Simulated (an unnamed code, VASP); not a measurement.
## Sr11Gd2Ge26O66: VASP beside the unnamed code

Wanted: the spread between two codes on one cell, functional and k mesh. Of the first pair: The structure shown is frame 19 of the unnamed code's trajectory.

Program: the unnamed code. Level of theory: plane waves, with VASP 6.6.1 beside it; PBE. Results are calculated unless marked as measured.

**1. Starting point**

The cell holds 105 atoms: 26 Ge, 11 Sr, 2 Gd and 66 O. Its edges and angles: a = 11.395 Å, b = 11.395 Å, c = 11.395 Å, α = 90.0°, β = 90.0°, γ = 90.0°. As first built, before any earlier steps moved the atoms or strained the cell (in the runner's words): 105 atoms (26 Ge, 11 Sr, 2 Gd, 66 O) placed at random at 4.74 g/cm^3, melted at 4000 K for 10 ps at fixed volume with the Morse and Coulomb pair potential with partial charges (Pedone, Malavasi, Menziani, Cormack and Segre, J. Phys. Chem. B 110, 11780 (2006)). Quenched from 4000 K to 300 K at 20 K/ps and fixed volume, held 5 ps, then minimised at fixed cell.

**2. The unnamed code: dynamics, PBE**

The unnamed code runs on its default PAW (the set named soft_2) files.

One frame of this run of dynamics is then solved in both programs, so the motion causes no difference.

Contents of input.yaml:

```yaml
crystal:
  lattice:
    - [11.395, 0.0, 0.0]
    - [0.0, 11.395, 0.0]
    - [0.0, 0.0, 11.395]
  atoms:
    - { symbol: Ge, position: [0.15924, 0.92724, 0.65053] }
    - { symbol: Ge, position: [0.15323, 0.60954, 0.88646] }
    - { symbol: Ge, position: [0.68252, 0.16758, 0.0166] }
    - { symbol: Ge, position: [0.06503, 0.19882, 0.85364] }
    - { symbol: Ge, position: [0.05267, 0.63314, 0.42007] }
    - { symbol: Ge, position: [0.90437, 0.06316, 0.66151] }
    - { symbol: Ge, position: [0.6692, 0.98286, 0.33592] }
    - { symbol: Ge, position: [0.00645, 0.36938, 0.2652] }
    - { symbol: Ge, position: [0.75815, 0.89347, 0.05643] }
    - { symbol: Ge, position: [0.55758, 0.12355, 0.57649] }
    - { symbol: Ge, position: [0.28457, 0.37863, 0.80205] }
    - { symbol: Ge, position: [0.89333, 0.38378, 0.03675] }
    - { symbol: Ge, position: [0.89054, 0.55509, 0.77822] }
    - { symbol: Ge, position: [0.35847, 0.63938, 0.19158] }
    - { symbol: Ge, position: [0.64534, 0.97411, 0.79423] }
    - { symbol: Ge, position: [0.4403, 0.1131, 0.1957] }
    - { symbol: Ge, position: [0.89405, 0.14267, 0.37787] }
    - { symbol: Ge, position: [0.29922, 0.60158, 0.59092] }
    - { symbol: Ge, position: [0.25532, 0.22304, 0.35487] }
    - { symbol: Ge, position: [0.67325, 0.68472, 0.72439] }
    - { symbol: Ge, position: [0.2901, 0.17397, 0.61004] }
    - { symbol: Ge, position: [0.42114, 0.44471, 0.39174] }
    - { symbol: Ge, position: [0.774, 0.71918, 0.44682] }
    - { symbol: Ge, position: [0.79738, 0.63533, 0.17178] }
    - { symbol: Ge, position: [0.4007, 0.74471, 0.80045] }
    - { symbol: Ge, position: [0.08321, 0.724, 0.14017] }
    - { symbol: Sr, position: [0.57401, 0.501, 0.95167] }
    - { symbol: Sr, position: [0.40634, 0.13017, 0.88118] }
    - { symbol: Sr, position: [0.68999, 0.32015, 0.24346] }
    - { symbol: Sr, position: [0.99894, 0.07455, 0.09216] }
[... 69 atom lines left out ...]
    - { symbol: O, position: [0.13901, 0.28958, 0.27789] }
    - { symbol: O, position: [0.31668, 0.34544, 0.434] }
    - { symbol: O, position: [0.75814, 0.11169, 0.31895] }
    - { symbol: O, position: [0.27437, 0.07636, 0.31144] }
    - { symbol: O, position: [0.18488, 0.18797, 0.50131] }
    - { symbol: O, position: [0.9975, 0.05501, 0.31604] }
magnetization:
  spin_polarized: true
kpoints:
  mp_grid: { grid: [1, 1, 1] }
hamiltonian:
  xc: pbe
scf:
  occupations: { method: gaussian, width: 0.05 }
output:
  forces: true
md:
  timestep: 1.0
  n_steps: 56
  ensemble: nvt_langevin
  temperature: 900
  initial_velocities: maxwell_boltzmann
  seed: 3009
```

The run is started by

```console
$ dft run input.yaml --threads 8 --pin off --max-ram 15872MiB --backend cpu --events-out ev --progress --plain --runs-dir out
```

Numbers of over 12 decimals in the logs are rounded to 6 here.

Output:

```text
Warning: md: disabling space-group detection — thermal motion breaks the input geometry's symmetry, so no spatial operation reduces the k-mesh or symmetrises the density; time reversal is kept, so that k and −k are solved as one point where they differ and the mesh holds both, and exact exchange and, on two spinor components, a DFT+U term hold to it where the run has them: on two components no moment then forms, and  [...]
Engine: dft, x86_64-unknown-linux-gnu
Pseudopotentials: kind: paw
Pseudopotential: Ge, paw, valence charge 14, recommended cutoff 420 eV (normal), Ge.paw
Pseudopotential: Sr, paw, valence charge 10, recommended cutoff 420 eV (normal), Sr.paw
Pseudopotential: Gd, paw, valence charge 18, recommended cutoff 420 eV (normal), Gd.paw
Pseudopotential: O, paw, valence charge 6, recommended cutoff 420 eV (normal), O.paw
Functional definition: PBE
  parameter kappa = 0.804
  parameter beta = 0.066725
  exchange = pbe_x(kappa = kappa, mu = beta*pi^2/3)
  correlation = pbe_c(beta = beta)
Crystal: 105 atoms, lattice volume = 1479.595 Å³
Basis set: ecut = 420 eV, 28887 PW (Γ), exchange–correlation on 160×160×160 points (8 copies of the dense FFT grid, shifted against one another)
Bands: 565, of which v1, the nominal top of the filled ones, is band 453 counted from 1 (452 counted from 0)
Symmetry: 1 space group operations
k-points: 1
Non-local potential: Ge, projectors of the file, l = 0: 2, l = 1: 2, l = 2: 3, l = 3: 1
Non-local potential: Sr, projectors of the file, l = 0: 3, l = 1: 2, l = 2: 2
Non-local potential: Gd, projectors of the file, l = 0: 3, l = 1: 2, l = 2: 2, l = 3: 3
Non-local potential: O, projectors of the file, l = 0: 2, l = 1: 2, l = 2: 1
PAW form: soft (Blöchl's): semilocal exchange-correlation on the pseudo side does not see the compensation charge
PAW one-centre angular grid: Ge, 590 points (default); XC on 64 Gauss nodes
PAW one-centre angular grid: Sr, 110 points (default); XC on 64 Gauss nodes
PAW one-centre angular grid: Gd, 590 points (default); XC on 64 Gauss nodes
PAW one-centre angular grid: O, 110 points (default); XC on 64 Gauss nodes
Initial density: superposition of atomic densities (chi_scale 0.1, normalization cell, long waves kept (reshape's long-wave potential 0.82 eV rms))
Starting moments: Σ|m| = 14 μB on 2 of 105 sites
Initial wavefunctions: pseudopotential atomic-orbital guess
Functional: x = pbe(κ = 0.804, μ = 0.219515), c = pbe(β = 0.066725)
SCF iter   1: F=—  HF=-206916.542353 eV  |F-HF|=—  |Δ(HF+E_count)|=         —  Δρ=1.44e-1 (↑1.44e-1 ↓1.44e-1)  dr2=1.69e3  dr2_m=5.55e1  M=0.068 μB ∫|m|=1.777 μB  β_m=0.02  ethr=3.10e-3  ⟨swp⟩=7.0  Hψ=4903  notcnv=0  defer=144
Mixer restart at iter 1: flushing history
preconditioner: auto → Kerker (q_TF=auto, 2.514 Å⁻¹)  [metal: Δε(μ)=0.040 eV  Ē_g=18.109 eV  σ=0.050 eV  W_gap=0.42  n_scr=388 (ndim 8)  ℏωp=28.6 eV  f_vac=0.039  D(μ)=47.19/eV (n_scr^D=340)]
spin=Collinear: Kerker preconditioning applied to the charge; magnetization (m = ρ↑ − ρ↓) channel mixes plain (no charge-response kernel on spin).
SCF iter   2: F=—  HF=-206886.307712 eV  |F-HF|=—  |Δ(HF+E_count)|=    3.02e1  Δρ=1.38e-1 (↑1.38e-1 ↓1.38e-1)  dr2=1.58e3  dr2_m=5.21e1  M=0.011 μB ∫|m|=1.516 μB  β_m=0.02  ethr=3.10e-3  ⟨swp⟩=2.5  Hψ=2182  notcnv=0  defer=190
Mixer restart at iter 2: flushing history
preconditioner: auto → Resta (q_TF=auto, 2.514 Å⁻¹)  ε∞=3.5  [insulator: Δε(μ)=0.062 eV  Ē_g=18.066 eV  σ=0.050 eV  W_gap=0.62  n_scr=388 (ndim 8)  ℏωp=28.6 eV  f_vac=0.039  D(μ)=35.36/eV (n_scr^D=250)  ε∞_Penn≈3.5]
spin=Collinear: Resta preconditioning applied to the charge; magnetization (m = ρ↑ − ρ↓) channel mixes plain (no charge-response kernel on spin).
SCF iter   3: F=—  HF=-206845.386709 eV  |F-HF|=—  |Δ(HF+E_count)|=    4.09e1  Δρ=1.29e-1 (↑1.29e-1 ↓9.86e-2)  dr2=1.15e3  dr2_m=3.28e1  M=1.255 μB ∫|m|=3.219 μB  β_m=0.03  ethr=3.10e-3  ⟨swp⟩=2.0  Hψ=1824  notcnv=0  defer=203
Mixer restart at iter 3: flushing history
SCF iter   4: F=—  HF=-206836.543552 eV  |F-HF|=—  |Δ(HF+E_count)|=    8.84e0  Δρ=6.83e-2 (↑6.83e-2 ↓6.77e-2)  dr2=1.13e2  dr2_m=4.31e1  M=0.000 μB ∫|m|=14.465 μB  β_m=0.08  ethr=3.10e-3  ⟨swp⟩=4.0  Hψ=1860  notcnv=0  defer=203
Mixer restart at iter 4: flushing history
SCF iter   5: F=—  HF=-206834.012392 eV  |F-HF|=—  |Δ(HF+E_count)|=    2.53e0  Δρ=6.39e-2 (↑6.39e-2 ↓6.34e-2)  dr2=1.07e2  dr2_m=3.66e1  M=0.000 μB ∫|m|=14.406 μB  β_m=0.13  ethr=3.10e-3  ⟨swp⟩=2.0  Hψ=1318  notcnv=0  defer=204
Mixer restart at iter 5: flushing history
[...]
Free energy (F): -206802.658383 eV
Harris-Foulkes:  -206802.658383 eV  (|F-HF|=1.55e-8)
Internal energy: -206802.658383 eV  (E = F + TS)
E sigma→0 (E₀):  -206802.658383 eV
Fermi energy:    7.644420 eV
--- Per-component energies (eV) ---
  E_band       = -6040.959128
  E_kinetic    = 17988.781861
  E_local      = -112936.164609  (includes V_loc(G=0)·N_el)
  E_nonlocal   = 17018.392272
  E_hartree    = 46728.543124
  E_xc         = -9192.557563
  E_vxc        = -10169.856209  (∫ρ·V_xc dr)
  E_paw        = -105645.300698  (= ΣΔE_a)
  E_vpaw       = -11399.366163  (= ΣTr[D̂ρ^β])
  E_aug_tail   = 0.167888  (compensation charges beyond the density's cutoff)
  E_ewald      = -60764.520659
  E_smearing   = -0.000000  (= −TS)
  E_closure    = -0.000000  (closes the sum)
  Σ components = -206802.658383   (vs F -206802.658383, Δ=0.00e0)
--- Forces (eV/Å), atoms counted from 1 ---
  atom   1  Ge     0.40105561    -0.95461217    -0.47573420
  atom   2  Ge     1.15391126     1.48388789     1.47302261
  atom   3  Ge    -0.20238844     0.09642219     2.94772026
  atom   4  Ge    -0.02423865     0.08673970    -0.31514748
  atom   5  Ge     1.34574222     0.51115364     0.33032274
  atom   6  Ge    -0.52055376    -0.26314793    -0.90008253
  atom   7  Ge     0.93539590    -3.16489483    -0.19365440
  atom   8  Ge     1.45883114     1.27706834    -1.10947792
  atom   9  Ge     5.01205119    -1.59529187     4.31277129
  atom  10  Ge    -0.61036919     2.37697714    -0.05555859
  atom  11  Ge    -0.25692470     1.44937727    -2.01370525
  atom  12  Ge    -0.25195819     2.35907987    -0.20907155
  atom  13  Ge    -1.94758421    -0.05083958     0.61489201
  atom  14  Ge    -0.94899168     1.29011969    -1.25394722
  atom  15  Ge     0.98468028    -0.22227408    -1.87209662
  atom  16  Ge     0.37779788    -1.49455326    -0.91129923
  atom  17  Ge     1.05201459    -2.20181954    -0.27293810
  atom  18  Ge    -0.41037017    -1.84737048     2.51512969
  atom  19  Ge    -2.24346086     0.58865950     3.26428309
  atom  20  Ge    -1.64421540    -2.72741537     0.62402242
  atom  21  Ge     1.82263199     1.44468160     0.92034406
  atom  22  Ge     1.23610588    -0.62596103     1.16796830
  atom  23  Ge     1.78004145     3.10151163     1.80321757
  atom  24  Ge     2.73103232     0.98803815     0.45634932
[...]
atom  98  O      0.64667541     1.46259610     0.36780094
  atom  99  O     -0.56697892    -0.73532430     2.01120068
  atom 100  O      0.44164429    -0.13357150     0.88849547
  atom 101  O     -1.04234514    -2.64444310    -1.07521601
  atom 102  O      0.80949150     2.19734494    -0.48107797
  atom 103  O      0.10513834     1.01391688    -0.63986293
  atom 104  O     -0.13741199     0.11666079    -1.61606738
  atom 105  O     -0.74210790     0.22519305     1.39079632
  max |Σ_I F_I| component: 8.69e-5 eV/Å
--- MD trajectory: 56 steps, t = 0.0 → 56.0 fs ---
  final state: T = 881.4 K   F+E_penalty+E_count = -206802.65838268 eV   E_kin = 11.963209 eV
```

Run time: 6.8 min. Hardware: 8 threads of AMD EPYC 9R45 (Zen 5), shared host; peak memory 4.7 GiB.

The column dr2 measures how far the density is from self-consistency, as an energy; F and HF (Harris–Foulkes) agree once it is small.

**3. VASP: single point, PBE, pair 1**

The same cell, functional, mesh and smearing now go to VASP, with its own data sets.

Lines of VASP's logs that name or quote its potential files are left out.

Contents of INCAR:

```
SYSTEM = Sr11Gd2Ge26O66
PREC = Accurate
ENCUT = 520
EDIFF = 1E-06
NELM = 200
ISMEAR = 0
SIGMA = 0.05
LREAL = Auto
ALGO = Normal
GGA = PE
NBANDS = 528
ISPIN = 2
MAGMOM = -0 0 0 0 -0 -0 -0 -0 0 -0 0 0 0 -0 0 -0 -0 0 -0 0 -0 -0 -0 -0 0 -0 -0 -0 -0 0 -0 -0 0 -0 -0 0 0 -6.74 6.8 -0 -0 0 0 -0 -0 -0 -0 -0 0 -0 -0 -0 -0 -0 0 0 -0 0 -0 -0 -0 -0 -0 0 0 -0 -0 0 -0 0 0 -0 0 0 -0 -0 0 -0 0 0 -0 0 -0 0 0 -0 0 -0 -0 0 0 0 0 0 0 0 0 0 0 0 -0 -0 0 -0 0
LASPH = .TRUE.
LMAXMIX = 6
AMIX = 0.2
BMIX = 1E-04
AMIX_MAG = 0.8
BMIX_MAG = 1E-04
LORBIT = 11
LWAVE = .FALSE.
LCHARG = .FALSE.
ISIF = 2
GGA_COMPAT = .FALSE.
NCORE = 2
```

Contents of POSCAR:

```
Sr11Gd2Ge26O66
1.0
   11.3950000000      0.0000000000      0.0000000000
    0.0000000000     11.3950000000      0.0000000000
    0.0000000000      0.0000000000     11.3950000000
Ge Sr Gd O
26 11 2 66
Direct
    0.1609741115      0.9298551996      0.6443703379
    0.1578236068      0.6097235630      0.8881175954
    0.6888810882      0.1682053532      0.0163756033
    0.0610443177      0.1980605529      0.8481351470
    0.0513295305      0.6329969285      0.4198771391
    0.9068100044      0.0562966213      0.6681965774
    0.6680824923      0.9706099166      0.3289249671
    0.0080035103      0.3638788943      0.2605879772
    0.7533128565      0.8958315050      0.0549275998
    0.5532689776      0.1248617815      0.5787011847
    0.2779991224      0.3725493638      0.7963492760
    0.8953663888      0.3772093023      0.0389381308
    0.8901535761      0.5494339623      0.7794295744
    0.3642650285      0.6490829311      0.1983326020
    0.6472838964      0.9760157964      0.7937691970
    0.4378148311      0.1144624835      0.1981132075
    0.8950943396      0.1390258885      0.3796489688
    0.2956559895      0.5895217201      0.5890302764
    0.2559280386      0.2240193067      0.3599736727
    0.6797630540      0.6877841158      0.7270732778
    0.2816849495      0.1762878455      0.6055989469
    0.4236419482      0.4395261079      0.3903641948
    0.7753576130      0.7234664326      0.4385870996
    0.7884598508      0.6373321632      0.1679508556
    0.4014655551      0.7456954805      0.7984291356
    0.0797103993      0.7220359807      0.1414918824
    0.5799648969      0.4981483107      0.9546467749
    0.4103905222      0.1327424309      0.8862308030
    0.6975164546      0.3204738921      0.2507854322
    0.9950241334      0.0813426942      0.0907064502
[... 69 atom lines left out ...]
    0.1474945151      0.2854760860      0.2716279070
    0.3209916630      0.3355945590      0.4445634050
    0.7508468627      0.1192277315      0.3167178587
    0.2731724441      0.0730320316      0.3078192190
    0.1698113208      0.1855726196      0.4961386573
    0.0125142606      0.0621500658      0.3100921457
```

Contents of KPOINTS:

```
Automatic mesh
0
Gamma
1 1 1
0 0 0
```

The projector-augmented-wave data sets are Ge_d, Sr_sv, Gd and O (PBE family, release 64).

The run is started by

```console
$ mpirun -np 8 vasp_gam
```

Output:

```text
[banner, memory and clock lines left out]
running    8 mpi-ranks, on    1 nodes
[...]
LDA part: xc-table for (Slater+PW92), standard interpolation
 POSCAR, INCAR and KPOINTS ok, starting setup
[...]
entering main loop
       N       E                     dE             d eps       ncg     rms          rms(c)
DAV:   1     0.301226443921E+05    0.30123E+05   -0.28592E+05  3504   0.551E+03
DAV:   2     0.860797458674E+04   -0.21515E+05   -0.19750E+05  2648   0.151E+03
DAV:   3     0.940863051458E+03   -0.76671E+04   -0.71629E+04  2400   0.449E+02
DAV:   4    -0.604611291472E+03   -0.15455E+04   -0.14358E+04  2464   0.213E+02
[...]
DAV:  24    -0.684779864098E+03    0.77161E-05   -0.33125E-05  3272   0.343E-02    0.131E-01
DAV:  25    -0.684779863614E+03    0.48435E-06   -0.29263E-05  3408   0.160E-02    0.521E-02
DAV:  26    -0.684779863179E+03    0.43504E-06   -0.61118E-06  2336   0.752E-03
   1 F= -.68477986E+03 E0= -.68477986E+03  d E =-.265468E-13  mag=     0.0000
```

Hardware: 8 MPI ranks of AMD EPYC 7R43 (Zen 3), shared host.

OUTCAR, selected parts (step 3):

```text
  Total       14.7015060     -5.3602761     13.7496070     -4.5970067     -8.4496916     -3.6201828
  in kB       15.9194998     -5.8043655     14.8887377     -4.9778606     -9.1497336     -3.9201086
  external PRESSURE =       8.3346240 kB  Pullay stress =       0.0000000 kB

 magnetization (x)
# of ion       s       p       d       f       tot
--------------------------------------------------
    1        0.001  -0.000  -0.000   0.000   0.001
    2        0.000   0.000   0.000   0.000   0.000
    3        0.000   0.000   0.000   0.000   0.000
    4        0.000  -0.000   0.000   0.000   0.000
    5       -0.001  -0.001  -0.000   0.000  -0.002
    6        0.000  -0.000   0.000   0.000   0.000
    7        0.000  -0.000   0.000   0.000  -0.000
    8       -0.000  -0.000  -0.000   0.000  -0.000
    9        0.001   0.001   0.001   0.000   0.002
   10       -0.000  -0.000   0.000   0.000  -0.000
   11        0.000   0.000   0.000   0.000   0.000
   12        0.000   0.000  -0.000   0.000   0.000
   13        0.000   0.000  -0.000   0.000   0.000
[...]
--------------------------------------------------
tot          0.001   0.006   0.002  -0.010  -0.001

[... 3 further parts left out ...]
[key lines of the parts left out:]
E-fermi :   2.6695
```

The magnetic state follows from one typed start and may not be the lowest. Without U or exact exchange, f electrons of an open shell come out too delocalised.

**4. Differences**

Known differences besides the potentials themselves: VASP starts from the moments at which the unnamed code ended; the cutoff is 420 eV in the unnamed code and 520 eV in VASP (PREC = Accurate, projectors in real space). Total energies have different zeros and are not compared.

Forces on 8 of the 105 atoms, those with the largest forces and the largest differences (eV/Å; atoms numbered as in POSCAR):

| atom | unnamed code x, y, z | VASP x, y, z |
| --- | --- | --- |
| Ge7 | -0.447, 4.930, 2.054 | -0.388, 4.839, 2.026 |
| Ge10 | 2.781, 0.275, 0.988 | 2.751, 0.267, 0.952 |
| Ge11 | 1.246, -0.565, 3.603 | 1.259, -0.503, 3.556 |
| Ge18 | 1.652, 2.659, -0.287 | 1.617, 2.606, -0.221 |
| Ge23 | -1.362, -1.994, 1.071 | -1.354, -1.895, 1.074 |
| Gd39 | 0.539, -1.111, -2.555 | 0.577, -1.140, -2.639 |
| O54 | -1.785, 0.581, 2.294 | -1.788, 0.572, 2.290 |
| O58 | -1.732, 0.228, 2.841 | -1.798, 0.248, 2.931 |

The forces differ by 26 meV/Å r.m.s., which is 2.6 % of the r.m.s. force of 1.014 eV/Å (both taken over all components). VASP's last cycles still show a density residual of 5e-03, so its state may not be settled. Moments aren't recorded for both runs of this pair, so they may hold unlike magnetic states.

**5. The unnamed code: dynamics, PBE**

One frame of this run of dynamics is then solved in both programs, so the motion causes no difference.

The structure compared here is frame 38 of the unnamed code's trajectory.

This is the run of step 2 again, met here at its other cell.

(Continued in part 2 of 2.)

[Lines on the potential files, build, host, timing and source positions are cut from VASP's logs without a mark.]

[Logs are printed without paths, hosts, clocks, repeated set-up lines and the standing remarks that a program may print on its own settings, such as how far it seeks lower states.]

[Hosts, paths, dates, database ids (printed as entryN), source tags and the programs' standing remarks are cut or masked in the printed files.]

[VASP runs that did not converge can be left out without a line of their own.]
